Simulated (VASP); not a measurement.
# Ca3Be (I4/mmm) in VASP: single point with PBE

Aim: the single point of Ca3Be with PBE.

Program: VASP 6.6.1. These are calculated values, not measurements. Logs are shortened: lines on timing, memory, paths and dates and some standing lists are left out, and cuts for length are marked.

## (1) The cell of the first run

Symmetry: I4/mmm, No. 139, tetragonal system. Conventional cell: a = 5.084 Å, b = 5.084 Å, c = 10.802 Å, α = 90.00°, β = 90.00°, γ = 90.00°. Within 4.7 Å of Ca (site symmetry 4/mmm) lie 4 Be at 3.59 Å and 8 Ca at 3.71 Å. Within 4.7 Å of Ca (site symmetry -4m2) lie 8 Ca at 3.59 to 3.71 Å and 4 Be at 3.71 Å. Within 4.7 Å of Be (site symmetry 4/mmm) lie 12 Ca at 3.59 to 3.71 Å.

## (2) Single point, PBE (Mg replaced by Be, lengths x 0.960, strained)

Input file INCAR:

```
SYSTEM = Ca3Be
PREC = Accurate
ENCUT = 520
EDIFF = 1E-6
ISMEAR = 0
SIGMA = 0.1
LREAL = .FALSE.
LASPH = .TRUE.
NELM = 100
ALGO = Normal
ISIF = 2
LWAVE = .FALSE.
LCHARG = .TRUE.
GGA = PE
LELF = .TRUE.
LVHAR = .TRUE.
NBANDS = 24
```

Input file KPOINTS:

```
Automatic mesh
0
G
  12 12 12
  0 0 0
```

Input file POSCAR:

```
Ca3Be
1.0
   -2.5419499860      2.5419499860      5.4009111090
    2.5419499860     -2.5419499860      5.4009111090
    2.5419499860      2.5419499860     -5.4009111090
Ca Be
3 1
Direct
    0.5000000000      0.5000000000      0.0000000000
    0.2500000000      0.7500000000      0.5000000000
    0.7500000000      0.2500000000      0.5000000000
    0.0000000000      0.0000000000      0.0000000000
```

Potentials or basis: VASP PAW PBE potentials, release 64 (Ca_sv, Be).

Command:

```
> cat potpaw_PBE.64/Ca_sv/POTCAR potpaw_PBE.64/Be/POTCAR > POTCAR
> mpirun -np 1 vasp_std > vasp.out
```

OUTCAR:

```text
SYSTEM = Ca3Be
   PREC = Accurate
   ENCUT = 520
   EDIFF = 1E-6
   ISMEAR = 0
   LREAL = .FALSE.
   LASPH = .TRUE.
   NELM = 100
   ISIF = 2
   GGA = PE

 ion  position               nearest neighbor table
   1  0.500  0.500  0.000-
   2  0.250  0.750  0.500-
   3  0.750  0.250  0.500-
   4  0.000  0.000  0.000-

  LATTYP: Found a body centered tetragonal cell.
 ALAT       =     5.0838999720
 C/A-ratio  =     2.1247117916

  Lattice vectors:

 A1 = (  -2.5419499860,   2.5419499860,   5.4009111090)
 A2 = (   2.5419499860,  -2.5419499860,   5.4009111090)
 A3 = (   2.5419499860,   2.5419499860,  -5.4009111090)

Analysis of symmetry for initial positions (statically):
=====================================================================
 Subroutine PRICEL returns:
 Original cell was already a primitive cell.

 Routine SETGRP: Setting up the symmetry group for a
 body centered tetragonal supercell.

 Subroutine GETGRP returns: Found 16 space group operations
 (whereof 16 operations were pure point group operations)
 out of a pool of 16 trial point group operations.

The static configuration has the point symmetry D_4h.

Analysis of symmetry for dynamics (positions and initial velocities):
=====================================================================
 Subroutine PRICEL returns:
 Original cell was already a primitive cell.

 Routine SETGRP: Setting up the symmetry group for a
 body centered tetragonal supercell.

 Subroutine GETGRP returns: Found 16 space group operations
 (whereof 16 operations were pure point group operations)
 out of a pool of 16 trial point group operations.

The dynamic configuration has the point symmetry D_4h.

 Subroutine INISYM returns: Found 16 space group operations
 (whereof 16 operations are pure point group operations),
 and found     1 'primitive' translations

----------------------------------------------------------------------------------------

                                     Primitive cell

  volume of cell :     139.5922

  direct lattice vectors                    reciprocal lattice vectors
    -2.541949986  2.541949986  5.400911109     0.000000000  0.196699385  0.092576973
     2.541949986 -2.541949986  5.400911109     0.196699385  0.000000000  0.092576973
     2.541949986  2.541949986 -5.400911109     0.196699385  0.196699385  0.000000000

  length of vectors
     6.487901068  6.487901068  6.487901068     0.217396284  0.217396284  0.278174939

  position of ions in fractional coordinates (direct lattice)
     0.500000000  0.500000000  0.000000000
     0.250000000  0.750000000  0.500000000
     0.750000000  0.250000000  0.500000000
     0.000000000  0.000000000  0.000000000

  ion indices of the primitive-cell ions
   primitive index   ion index
                 1           1
                 2           2
                 3           3
                 4           4

----------------------------------------------------------------------------------------

 KPOINTS: Automatic mesh

Automatic generation of k-mesh.
 Grid dimensions read from file:
 generate k-points for:   12   12   12

 Generating k-lattice:

  Cartesian coordinates                     Fractional coordinates (reciprocal lattice)
     0.000000000  0.016391615  0.007714748     0.083333333  0.000000000  0.000000000
     0.016391615  0.000000000  0.007714748     0.000000000  0.083333333  0.000000000
     0.016391615  0.016391615  0.000000000     0.000000000  0.000000000  0.083333333

  Length of vectors
     0.018116357  0.018116357  0.023181245

  Shift w.r.t. Gamma in fractional coordinates (k-lattice)
     0.000000000  0.000000000  0.000000000

 Subroutine IBZKPT returns following result:
 ===========================================

 Found    163 irreducible k-points:

 Following reciprocal coordinates:
            Coordinates               Weight
  0.000000  0.000000  0.000000      1.000000
  0.083333  0.000000  0.000000      8.000000
  0.166667  0.000000  0.000000      8.000000
  0.250000  0.000000  0.000000      8.000000
  0.333333 -0.000000  0.000000      8.000000
  0.416667  0.000000  0.000000      8.000000
[... 16 lines left out ...]
  0.500000  0.166667  0.000000     16.000000
 -0.416667  0.166667  0.000000     16.000000
 [... further k-points ...]
   k-points           NKPTS =    163   k-points in BZ     NKDIM =    163   number of bands    NBANDS=     24
   number of dos      NEDOS =    301   number of ions     NIONS =      4
   total plane-waves  NPLWV = 110592
   dimension x,y,z NGX =    48 NGY =   48 NGZ =   48
   dimension x,y,z NGXF=    96 NGYF=   96 NGZF=   96
   ions per type =               3   1
   NGX,Y,Z   is equivalent  to a cutoff of  12.30, 12.30, 12.30 a.u.
   NGXF,Y,Z  is equivalent  to a cutoff of  24.60, 24.60, 24.60 a.u.
 SYSTEM =  Ca3Be
   PREC   = accura    normal or accurate (medium, high low for compatibility)
   ISTART =      0    job   : 0-new  1-cont  2-samecut
   ICHARG =      2    charge: 1-file 2-atom 10-const
   ISPIN  =      1    spin polarized calculation?
   LNONCOLLINEAR =      F non collinear calculations
   LSORBIT =      F    spin-orbit coupling
   LASPH  =      T    aspherical Exc in radial PAW
   ENCUT  =  520.0 eV  38.22 Ry    6.18 a.u.  12.06 12.06 12.06*2*pi/ulx,y,z
   NELM   =    100;   NELMIN=  2; NELMDL= -5     # of ELM steps
   EDIFF  = 0.1E-05   stopping-criterion for ELM
   LREAL  =      F    real-space projection
   EDIFFG = 0.1E-04   stopping-criterion for IOM
   NSW    =      0    number of steps for IOM
   IBRION =     -1    ionic relax: 0-MD 1-quasi-New 2-CG
   NFREE  =      0    steps in history (QN), initial steepest desc. (CG)
   ISIF   =      2    stress and relaxation
   ISYM   =      2    0-nonsym 1-usesym 2-fastsym
   POTIM  = 0.5000    time-step for ionic-motion
   TEBEG  =    0.0;   TEEND  =   0.0 temperature during run
   PSTRESS=    0.0 pullay stress
   NELECT =      32.0000    total number of electrons
   NUPDOWN=      -1.0000    fix difference up-down
   EMIN   =  10.00;   EMAX   =-10.00  energy-range for DOS
   EFERMI =   0.00;   METHOD = LEGACY
   ISMEAR =     0;   SIGMA  =   0.10  broadening in eV -4-tet -1-fermi 0-gaus
   EFERMI_NEDOS =   21; number of points for ismear=-14 and -15
   IALGO  =     38    algorithm
   IMIX   =      4    mixing-type and parameters
     AMIX     =   0.40;   BMIX     =  1.00
     AMIX_MAG =   1.60;   BMIX_MAG =  1.00
  volume/ion in A,a.u.               =      34.90       235.50
  Fermi-wavevector in a.u.,A,eV,Ry     =   1.001931  1.893375 13.658423  1.003866
  Thomas-Fermi vector in A             =   2.134385
   LORBIT       =      0    0 simple, 1 ext, 2 COOP (PROOUT), +10 PAW based schemes
   GGA     = PE    functional components
   LHFCALC =     F    Hartree Fock is set to
   AEXX    =    0.0000 exact exchange contribution
   IVDW    =     0    specifies the selected vdW correction
   LEPSILON=     F    determine dielectric tensor
   LRPA    =     F    only Hartree local field effects (RPA)
 non-spin polarized calculation
 Gauss-broadening in eV      SIGMA  =   0.10
  energy-cutoff  :      520.00
  volume of cell :      139.59
 maximum number of plane-waves:      3793
   NGX = 25   NGY = 25   NGZ = 25

 number of electron      32.0000001 magnetization

 Free energy of the ion-electron system (eV)
  ---------------------------------------------------
  ext. energy  EPLUGINS =         0.00000000
  ---------------------------------------------------
  free energy    TOTEN  =        -7.75357543 eV

  energy without entropy =       -7.72965834  energy(sigma->0) =       -7.74161689

 E-fermi :   1.9596     XC(G=0):  -7.9035

 val. band max:        1.9572584321   @ k =  -0.1667   0.1667   0.0000
 cond. band min:       1.9600665697   @ k =  -0.3333   0.3333   0.0000
 fundamental gap:      0.0028081376
 Fermi energy:         1.9595775215

 k-point     1 :       0.0000    0.0000    0.0000
  band No.  band energies     occupation
      1     -39.9855      2.00000
      2     -39.9431      2.00000
      3     -39.9204      2.00000
      4     -21.0649      2.00000
      5     -21.0115      2.00000
      6     -21.0115      2.00000
[... 16 lines left out ...]
     23       4.1152      0.00000
     24       5.0309      0.00000

 k-point     2 :       0.0833    0.0000    0.0000
  band No.  band energies     occupation
      1     -39.9853      2.00000
      2     -39.9428      2.00000
      3     -39.9209      2.00000
      4     -21.0647      2.00000
      5     -21.0098      2.00000
      6     -21.0085      2.00000
[... 16 lines left out ...]
     23       4.2607      0.00000
     24       5.0770      0.00000

 k-point     3 :       0.1667    0.0000    0.0000
  band No.  band energies     occupation
      1     -39.9846      2.00000
      2     -39.9421      2.00000
      3     -39.9222      2.00000
      4     -21.0633      2.00000
      5     -21.0048      2.00000
      6     -21.0016      2.00000
[... 16 lines left out ...]
     23       4.5714      0.00000
     24       4.9519      0.00000

 k-point     4 :       0.2500    0.0000    0.0000
  band No.  band energies     occupation
      1     -39.9837      2.00000
      2     -39.9409      2.00000
      3     -39.9243      2.00000
      4     -21.0597      2.00000
      5     -20.9978      2.00000
      6     -20.9961      2.00000
[... 16 lines left out ...]
     23       4.7540      0.00000
     24       4.8306      0.00000

 k-point     5 :       0.3333   -0.0000    0.0000
  band No.  band energies     occupation
      1     -39.9828      2.00000
      2     -39.9390      2.00000
      3     -39.9271      2.00000
      4     -21.0543      2.00000
      5     -20.9942      2.00000
      6     -20.9908      2.00000
[... 451 lines left out ...]
 k-point    22 :       0.4167    0.1667    0.0000
  band No.  band energies     occupation
      1     -39.9817      2.00000
      2     -39.9364      2.00000
      3     -39.9306      2.00000
      4     -21.0556      2.00000
      5     -21.0111      2.00000
      6     -20.9879      2.00000
[... 16 lines left out ...]
     23       4.3559      0.00000
     24       4.7445      0.00000

 k-point    23 :       0.5000    0.1667    0.0000
  band No.  band energies     occupation
      1     -39.9817      2.00000
      2     -39.9338      2.00000
      3     -39.9332      2.00000
      4     -21.0579      2.00000
      5     -21.0037      2.00000
      6     -20.9924      2.00000
[... 16 lines left out ...]
     23       4.4914      0.00000
     24       4.6375      0.00000

 k-point    24 :      -0.4167    0.1667    0.0000
  band No.  band energies     occupation
      1     -39.9821      2.00000
      2     -39.9359      2.00000
      3     -39.9308      2.00000
      4     -21.0635      2.00000
      5     -20.9957      2.00000
      6     -20.9939      2.00000
[... 16 lines left out ...]
     23       4.5949      0.00000
     24       4.7488      0.00000

 [... further k-points ...]

------------------------ aborting loop because EDIFF is reached ----------------------------------------

  FORCE on cell =-STRESS in cart. coord.  units (eV):
  Direction    XX          YY          ZZ          XY          YZ          ZX
  --------------------------------------------------------------------------------------
  -------------------------------------------------------------------------------------
  Total       -1.6694025     -1.6694025     -1.9356136      0.0000000      0.0000000      0.0000000
  in kB      -19.1606668    -19.1606668    -22.2161208      0.0000000      0.0000000      0.0000000
  external PRESSURE =     -20.1791515 kB  Pullay stress =       0.0000000 kB

 VOLUME and BASIS-vectors are now :
 -----------------------------------------------------------------------------
  energy-cutoff  :      520.00
  volume of cell :      139.59
      direct lattice vectors                 reciprocal lattice vectors
    -2.541949986  2.541949986  5.400911109     0.000000000  0.196699385  0.092576973
     2.541949986 -2.541949986  5.400911109     0.196699385  0.000000000  0.092576973
     2.541949986  2.541949986 -5.400911109     0.196699385  0.196699385  0.000000000

 POSITION                                       TOTAL-FORCE (eV/Angst)
 -----------------------------------------------------------------------------------
      0.00000      0.00000      5.40091         0.000000      0.000000     -0.000000
      2.54195      0.00000      2.70046         0.000000     -0.000000      0.000000
      0.00000      2.54195      2.70046        -0.000000      0.000000      0.000000
      0.00000      0.00000      0.00000         0.000000      0.000000     -0.000000
 -----------------------------------------------------------------------------------
    total drift:                                0.000000     -0.000000      0.000000

  FREE ENERGIE OF THE ION-ELECTRON SYSTEM (eV)
  ---------------------------------------------------
  free  energy   TOTEN  =        -7.7535754330 eV

  energy  without entropy=       -7.7296583392  energy(sigma->0) =       -7.74161689
```

It took 5.1 min on 1 thread of Intel Xeon 6975P-C (Granite Rapids), shared host; peak memory 0.64 GiB.

What came out:

* Free energy: -7.7536 eV
* Pressure: -2.0 GPa
* Band gap on the k mesh: zero (bands 16 and 17 overlap by 1.05 eV)

Stress tensor (GPa, compression positive):
```
-1.92  0.00  0.00
 0.00 -1.92  0.00
 0.00  0.00 -2.22
```

Caveat: the cell differs from its parent crystal (Mg replaced by Be, lengths x 0.960, strained).
